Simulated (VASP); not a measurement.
# Zr2CoRu3: accuracy against cost in the SCF threshold, part 2 of 3

How sensitive are energy, pressure and forces of Zr2CoRu3 to the SCF threshold? The atoms are off their equilibrium sites, so that forces can be compared too. The series runs use LDA, on a cell relaxed with PBE. The cell is invented: it takes the structure of a Materials Project entry for Zr2CoMo3 (space group 166 there), with some of its atoms replaced by other elements, volume scaled by an estimate. It may not be a known or stable phase. Left out of this account: 5 further runs (self-consistent run: it ended just at its time limit, and its output was not read; self-consistent run: it shows nothing beyond the runs told; self-consistent run: a spoilt try).

VASP 6.6.1, plane waves and PAW; the level of theory is named at each step.

Still holding for the runs below: The k-mesh is coarse for a metal.

So far. Step 2 (Rough relaxation of the start cell): It ends with a largest force of 0.008 eV/Å and a pressure of 0.02 GPa.

**3. SCF threshold: EDIFF = 0.01**

This step: LDA, spin-polarised from a ferromagnetic start; plane waves and PAW (Ru_pv, Zr_sv, Co); invented cell (VASP 6.6.1).

EDIFF stops the electronic loop; forces need it tighter than energies do. LDA, the lowest rung, knows the local density alone.

Contents of INCAR:

```
SYSTEM = Zr2CoRu3
PREC = Accurate
ENCUT = 400
EDIFF = 0.01
NELM = 100
ISMEAR = -1
SIGMA = 0.05
LREAL = .FALSE.
ALGO = Normal
GGA = CA
NBANDS = 49
ISPIN = 2
MAGMOM = 1 1 1 0 0 2
LMAXMIX = 4
LORBIT = 11
LWAVE = .FALSE.
LCHARG = .FALSE.
KPAR = 2
ISIF = 2
```

Contents of POSCAR:

```
Zr2CoRu3
1.0
    2.5787028166      1.4888143670      4.1252982745
   -2.5787028166      1.4888143670      4.1252982745
    0.0000000000     -2.9776297243      4.1252982631
Ru Zr Co
3 2 1
Direct
    0.5027000000      0.0036550000      0.4990320000
    0.4982010000      0.5080510000      0.0091320000
    0.0027760000      0.4860850000      0.5065510000
    0.8648360000      0.8716100000      0.8823390000
    0.1247390000      0.1318600000      0.1170820000
    0.5138420000      0.4921680000      0.4983340000
```

Contents of KPOINTS:

```
Automatic mesh
0
Gamma
5 5 5
0 0 0
```

Potentials, in the order of the species: Ru_pv, Zr_sv and Co (PBE family, release 64).

The structure was displaced a little from the last result, to break its symmetry.

Launch:

```console
$ mpirun -np 2 vasp_std
```

The log of the run:

```text
[banner, memory and clock lines left out]
running    2 mpi-ranks, on    1 nodes
 distrk:  each k-point on    1 cores,    2 groups
 distr:  one band on    1 cores,    1 groups

 POSCAR found type information on POSCAR RuZrCo
 POSCAR found :  3 types and       6 ions
|                                                                             |
|               ----> ADVICE to this user running VASP <----                  |
|                                                                             |
|     You enforced a specific xc type in the INCAR file but a different       |
|     [... a line on the potential file left out ...]
|     I HOPE YOU KNOW WHAT YOU ARE DOING!                                     |
|                                                                             |

 LDA part: xc-table for (Slater(with rela. corr.)+CA(PZ))
 , standard interpolation
 POSCAR, INCAR and KPOINTS ok, starting setup
 FFT: planning ... GRIDC
 FFT: planning ... GRID_SOFT
 FFT: planning ... GRID
 WAVECAR not read
 entering main loop
       N       E                     dE             d eps       ncg     rms          rms(c)
DAV:   1     0.792400787013E+03    0.79240E+03   -0.35344E+04 12468   0.141E+03
DAV:   2    -0.109213078487E+02   -0.80332E+03   -0.77472E+03 13087   0.464E+02
DAV:   3    -0.619261433994E+02   -0.51005E+02   -0.47821E+02 15906   0.116E+02
DAV:   4    -0.662518183643E+02   -0.43257E+01   -0.42683E+01 19393   0.259E+01
DAV:   5    -0.663893388161E+02   -0.13752E+00   -0.13746E+00 16652   0.436E+00    0.357E+01
DAV:   6    -0.880208848176E+02   -0.21632E+02   -0.19703E+02 13510   0.127E+02    0.535E+01
DAV:   7    -0.632948412283E+02    0.24726E+02   -0.49141E+01 16352   0.456E+01    0.150E+01
DAV:   8    -0.637069932162E+02   -0.41215E+00   -0.16418E+01 18178   0.519E+01    0.249E+01
DAV:   9    -0.616723991418E+02    0.20346E+01   -0.23543E+01 16248   0.260E+01    0.918E+00
DAV:  10    -0.613058501541E+02    0.36655E+00   -0.69758E-01 15134   0.718E+00    0.637E+00
DAV:  11    -0.611402925795E+02    0.16556E+00   -0.12512E-01 15102   0.250E+00    0.494E+00
DAV:  12    -0.609970566241E+02    0.14324E+00   -0.17208E-01 14284   0.379E+00    0.233E+00
DAV:  13    -0.609718734028E+02    0.25183E-01   -0.66458E-02 10418   0.214E+00    0.787E-01
DAV:  14    -0.609708677249E+02    0.10057E-02   -0.11709E-02  7268   0.775E-01
   1 F= -.60970868E+02 E0= -.60939978E+02  d E =-.617787E-01  mag=     0.0650
```

It took 5.2 min on 2 MPI ranks of Intel Xeon Platinum 8488C (Sapphire Rapids), shared host; peak memory 0.78 GiB.

Parts of OUTCAR (step 3):

```text
  LATTYP: Found a trigonal (rhomboedric) cell.
 ALAT       =     5.0876676669
 COS(alpha) =     0.4861987989

 Subroutine GETGRP returns: Found  1 space group operations
 (whereof  1 operations were pure point group operations)

The static configuration has the point symmetry C_1 .

 Found     63 irreducible k-points:

   k-points           NKPTS =     63   k-points in BZ     NKDIM =     63   number of bands    NBANDS=     49

   dimension x,y,z NGX =    36 NGY =   36 NGZ =   36
   dimension x,y,z NGXF=    72 NGYF=   72 NGZF=   72

   ENCUT  =  400.0 eV  29.40 Ry    5.42 a.u.   8.30  8.30  8.30*2*pi/ulx,y,z

   NELECT =      75.0000    total number of electrons

 E-fermi :  10.7586

 spin component 1
 k-point     1 :       0.0000    0.0000    0.0000
  band No.  band energies     occupation
    ...
     35      10.4026      0.99919
     36      10.4205      0.99884
     37      10.4759      0.99651
     38      10.5604      0.98134
     39      10.6701      0.85425
     40      10.8019      0.29600
     41      12.2194      0.00000
     42      12.2368      0.00000
     43      12.2438      0.00000
     44      12.8993      0.00000
    ...

 k-point     2 :       0.2000    0.0000    0.0000
  band No.  band energies     occupation
    ...
     34      10.2674      0.99995
     35      10.2790      0.99993
     36      10.3601      0.99965
     37      10.5184      0.99186
     38      10.5782      0.97360
     39      11.0016      0.00769
     40      11.1328      0.00056
     41      11.3533      0.00001
     42      12.1058      0.00000
     43      12.2896      0.00000
    ...

 k-point     3 :       0.0000    0.2000    0.0000
  band No.  band energies     occupation
    ...
     34      10.2435      0.99997
     35      10.2890      0.99992
     36      10.3663      0.99961
     37      10.5026      0.99405
     38      10.5848      0.96998
     39      10.9896      0.00974
     40      11.1272      0.00063
     41      11.3591      0.00001
     42      12.0969      0.00000
     43      12.2931      0.00000
    ...

 k-point     4 :      -0.0000   -0.0000    0.2000
  band No.  band energies     occupation
    ...
     34      10.2914      0.99991
     35      10.3366      0.99978
     36      10.3926      0.99934
     37      10.5651      0.97955
     38      10.6083      0.95281
     39      11.0361      0.00387
     40      11.1837      0.00020
     41      11.3863      0.00000
     42      12.0893      0.00000
     43      12.2846      0.00000
    ...

  Total       -3.4851711     -4.0105007     -4.1435572      0.0030298      0.1502115      0.0357098
  in kB      -58.7605887    -67.6177371    -69.8610924      0.0510834      2.5325926      0.6020732
  external PRESSURE =     -65.4131394 kB  Pullay stress =       0.0000000 kB

  energy-cutoff  :      400.00
  volume of cell :       95.03
      direct lattice vectors                 reciprocal lattice vectors
     2.578702817  1.488814367  4.125298275     0.193895937  0.111945877  0.080802247
    -2.578702817  1.488814367  4.125298275    -0.193895937  0.111945877  0.080802247
     0.000000000 -2.977629724  4.125298263     0.000000000 -0.223891754  0.080802220

 POSITION                                       TOTAL-FORCE (eV/Angst)
 -----------------------------------------------------------------------------------
      1.28689     -0.73206      4.14752         0.285866     -0.196565     -0.224149
     -0.02540      1.47093      4.18876        -0.129590      0.319973     -0.399730
     -1.24631     -0.78050      4.10637        -0.260979      0.035216      0.140027
     -0.01747     -0.04203     10.80327         0.088901      0.292352      0.201603
     -0.01836      0.03340      1.54155         0.116379     -0.354607      0.092843
      0.05589      0.01391      6.20587        -0.100577     -0.096369      0.189405
 -----------------------------------------------------------------------------------
    total drift:                               -0.009023     -0.004029      0.004907

  FREE ENERGIE OF THE ION-ELECTRON SYSTEM (eV)
  ---------------------------------------------------
  free  energy   TOTEN  =       -60.9708677249 eV

  energy  without entropy=      -60.9090889980  energy(sigma->0) =      -60.93997836

 total charge
# of ion       s       p       d       tot
------------------------------------------
    1        0.426   6.279   5.990  12.696
    2        0.427   6.282   5.989  12.699
    3        0.427   6.279   5.987  12.693
    4        2.205   5.986   1.578   9.769
    5        2.206   5.987   1.579   9.772
    6        0.497   0.491   7.373   8.361
--------------------------------------------------
tot          6.189  31.304  28.497  65.989

 magnetization (x)
# of ion       s       p       d       tot
------------------------------------------
    1       -0.000  -0.000  -0.001  -0.001
    2       -0.000  -0.000  -0.001  -0.002
    3       -0.000  -0.000  -0.001  -0.001
    4       -0.000  -0.000  -0.002  -0.002
    5       -0.000  -0.000  -0.002  -0.002
    6        0.000   0.001   0.067   0.068
--------------------------------------------------
tot          0.000   0.000   0.060   0.060

[... 11 further parts left out ...]
```

The PAW data sets were made with PBE, though LDA sets exist; this is a small mismatch.

Numbers from this step:

| Quantity | Value |
| --- | --- |
| SCF cycles | 14 |
| irreducible k-points | 63 |
| symmetry operations | 1 |
| free energy (TOTEN) | -60.9709 eV |
| energy at zero smearing | -60.9400 eV |
| Fermi energy | 10.76 eV |
| pressure | -6.541 GPa |
| moment of the cell, from the last line of the log | 0.065 μB |

Spin moment in the PAW sphere by atom:

```csv
atom,spin moment in the PAW sphere (μB)
Ru1,-0.0010
Ru2,-0.0020
Ru3,-0.0010
Zr4,-0.0020
Zr5,-0.0020
Co6,0.0680
```

The series starts at -10.1567 eV an atom and -6.54 GPa, after 14 cycles in 5.2 min.

**4. SCF threshold: EDIFF = 0.001**

INCAR, as its differences from that of step 3:

```diff
@@ -3,3 +3,3 @@
 ENCUT = 400
-EDIFF = 0.01
+EDIFF = 0.001
 NELM = 100
```

POSCAR is that of step 3.

KPOINTS is that of step 3.

Launch:

```console
$ mpirun -np 2 vasp_std
```

The log of the run:

```text
[banner, memory and clock lines left out]
running    2 mpi-ranks, on    1 nodes
[...]
[... a notice as in an earlier step ...]

 LDA part: xc-table for (Slater(with rela. corr.)+CA(PZ))
 , standard interpolation
 POSCAR, INCAR and KPOINTS ok, starting setup
[...]
entering main loop
       N       E                     dE             d eps       ncg     rms          rms(c)
[... 4 cycles as in an earlier step ...]
DAV:   5    -0.663893402367E+02   -0.13752E+00   -0.13746E+00 16684   0.436E+00    0.357E+01
DAV:   6    -0.880208839263E+02   -0.21632E+02   -0.19703E+02 13510   0.127E+02    0.535E+01
DAV:   7    -0.632948404774E+02    0.24726E+02   -0.49141E+01 16352   0.456E+01    0.150E+01
DAV:   8    -0.637069937182E+02   -0.41215E+00   -0.16418E+01 18178   0.519E+01    0.249E+01
[...]
DAV:  13    -0.609724087941E+02    0.24870E-01   -0.72270E-02 15991   0.211E+00    0.782E-01
DAV:  14    -0.609709240469E+02    0.14847E-02   -0.78528E-03 12220   0.669E-01    0.572E-01
DAV:  15    -0.609705701323E+02    0.35391E-03   -0.63259E-04  6532   0.231E-01
   1 F= -.60970570E+02 E0= -.60939557E+02  d E =-.620253E-01  mag=     0.0532
```

It took 4.8 min on 2 MPI ranks; peak memory 0.79 GiB; 9.1 min of CPU time.

From OUTCAR (step 4):

```text
  Total       -4.1146783     -4.5971250     -4.5952839      0.0039187      0.1384163      0.0400312
  in kB      -69.3741900    -77.5083243    -77.4772838      0.0660692      2.3337230      0.6749324
  external PRESSURE =     -74.7865993 kB  Pullay stress =       0.0000000 kB

 POSITION                                       TOTAL-FORCE (eV/Angst)
 -----------------------------------------------------------------------------------
      1.28689     -0.73206      4.14752         0.284552     -0.197443     -0.223871
     -0.02540      1.47093      4.18876        -0.133578      0.320728     -0.398257
     -1.24631     -0.78050      4.10637        -0.260569      0.033420      0.138507
     -0.01747     -0.04203     10.80327         0.090625      0.294488      0.206300
     -0.01836      0.03340      1.54155         0.118008     -0.355400      0.087862
      0.05589      0.01391      6.20587        -0.099037     -0.095793      0.189458
 -----------------------------------------------------------------------------------
    total drift:                               -0.006259     -0.003543      0.003512

  FREE ENERGIE OF THE ION-ELECTRON SYSTEM (eV)
  ---------------------------------------------------
  free  energy   TOTEN  =       -60.9705701323 eV

  energy  without entropy=      -60.9085448434  energy(sigma->0) =      -60.93955749

 magnetization (x)
# of ion       s       p       d       tot
------------------------------------------
    1       -0.000  -0.000   0.001   0.001
    2       -0.000  -0.000   0.001   0.001
    3       -0.000  -0.000   0.001   0.001
    4       -0.000  -0.000  -0.002  -0.002
    5       -0.000  -0.000  -0.002  -0.002
    6        0.000   0.001   0.060   0.061
--------------------------------------------------
tot          0.000  -0.000   0.060   0.059

[... 2 parts as in an earlier step ...]

[... 1 further part left out ...]
[key lines of the parts left out:]
E-fermi :  10.7612
```

Against the run before the energy moves by +0.07 meV an atom and the pressure by -0.94 GPa, after 15 cycles in 4.8 min.

**5. SCF threshold: EDIFF = 1E-04**

INCAR, as its differences from that of step 4:

```diff
@@ -3,3 +3,3 @@
 ENCUT = 400
-EDIFF = 0.001
+EDIFF = 1E-04
 NELM = 100
```

POSCAR is that of step 4.

KPOINTS is that of step 4.

Launch:

```console
$ mpirun -np 2 vasp_std
```

The log of the run:

```text
[... set-up lines as in an earlier step ...]
 entering main loop
       N       E                     dE             d eps       ncg     rms          rms(c)
[... 11 cycles as in an earlier step ...]
DAV:  12    -0.609972861708E+02    0.14304E+00   -0.17131E-01 17162   0.374E+00    0.233E+00
DAV:  13    -0.609724912233E+02    0.24795E-01   -0.71385E-02 17352   0.209E+00    0.791E-01
DAV:  14    -0.609709862453E+02    0.15050E-02   -0.77597E-03 15165   0.648E-01    0.582E-01
DAV:  15    -0.609706188079E+02    0.36744E-03   -0.68910E-04 12941   0.214E-01    0.413E-01
DAV:  16    -0.609700796258E+02    0.53918E-03   -0.16131E-03 10520   0.313E-01    0.136E-01
DAV:  17    -0.609700809197E+02   -0.12939E-05   -0.13004E-04  6744   0.957E-02
   1 F= -.60970081E+02 E0= -.60938657E+02  d E =-.628486E-01  mag=     0.0394
```

Elapsed: 5.6 min, on 2 MPI ranks; peak memory 0.79 GiB; 10 min of CPU time.

From OUTCAR (step 5):

```text
  Total       -5.9315277     -6.3492989     -6.0024377      0.0034359      0.1342197      0.0414246
  in kB     -100.0065855   -107.0502802   -101.2021402      0.0579301      2.2629680      0.6984261
  external PRESSURE =    -102.7530020 kB  Pullay stress =       0.0000000 kB

 POSITION                                       TOTAL-FORCE (eV/Angst)
 -----------------------------------------------------------------------------------
      1.28689     -0.73206      4.14752         0.283007     -0.196620     -0.225000
     -0.02540      1.47093      4.18876        -0.137898      0.318992     -0.395914
     -1.24631     -0.78050      4.10637        -0.260697      0.031164      0.135699
     -0.01747     -0.04203     10.80327         0.093086      0.295876      0.206664
     -0.01836      0.03340      1.54155         0.119258     -0.355899      0.087654
      0.05589      0.01391      6.20587        -0.096756     -0.093514      0.190897
 -----------------------------------------------------------------------------------
    total drift:                               -0.001750     -0.000398      0.001365

  FREE ENERGIE OF THE ION-ELECTRON SYSTEM (eV)
  ---------------------------------------------------
  free  energy   TOTEN  =       -60.9700809197 eV

  energy  without entropy=      -60.9072323386  energy(sigma->0) =      -60.93865663

 magnetization (x)
# of ion       s       p       d       tot
------------------------------------------
    1       -0.000  -0.000   0.002   0.002
    2       -0.000  -0.000   0.002   0.002
    3       -0.000  -0.000   0.002   0.002
    4       -0.000  -0.000  -0.002  -0.002
    5       -0.000  -0.000  -0.002  -0.002
    6        0.000   0.000   0.039   0.040
--------------------------------------------------
tot         -0.000  -0.000   0.042   0.042

[... 2 parts as in an earlier step ...]

[... 1 further part left out ...]
[key lines of the parts left out:]
E-fermi :  10.7640
```

Against the run before the energy moves by +0.15 meV an atom and the pressure by -2.80 GPa, after 17 cycles in 5.6 min.

**6. SCF threshold: EDIFF = 1E-05**

INCAR, as its differences from that of step 5:

```diff
@@ -3,3 +3,3 @@
 ENCUT = 400
-EDIFF = 1E-04
+EDIFF = 1E-05
 NELM = 100
```

POSCAR is that of step 5.

KPOINTS is that of step 5.

Launch:

```console
$ mpirun -np 2 vasp_std
```

The log of the run:

```text
[... set-up lines as in an earlier step ...]
 entering main loop
       N       E                     dE             d eps       ncg     rms          rms(c)
[... 14 cycles as in an earlier step ...]
DAV:  15    -0.609706210677E+02    0.36518E-03   -0.71171E-04 17747   0.214E-01    0.412E-01
DAV:  16    -0.609700997666E+02    0.52130E-03   -0.14830E-03 15960   0.290E-01    0.146E-01
DAV:  17    -0.609700909590E+02    0.88076E-05   -0.13918E-04 12911   0.836E-02    0.106E-01
DAV:  18    -0.609700894368E+02    0.15222E-05   -0.66607E-05  8872   0.667E-02
   1 F= -.60970089E+02 E0= -.60938634E+02  d E =-.629113E-01  mag=     0.0252
```

Run time: 6.3 min. Hardware: 2 MPI ranks; peak memory 0.78 GiB.

(Part 2 of 3 ends here.)

[Lines on the potential files, build, host, timing and source positions are cut from VASP's logs without a mark.]

[Logs are printed without paths, hosts, clocks, repeated set-up lines and the standing remarks that a program may print on its own settings, such as how far it seeks lower states.]

[Hosts, paths, dates, database ids (printed as entryN), source tags and the programs' standing remarks are cut or masked in the printed files.]

[A measured line is paired with the nearest computed mode of its activity, which favours agreement.]

[In band tables of VASP the shares of atoms and orbitals are scaled to a sum of 1 inside the atoms' spheres.]
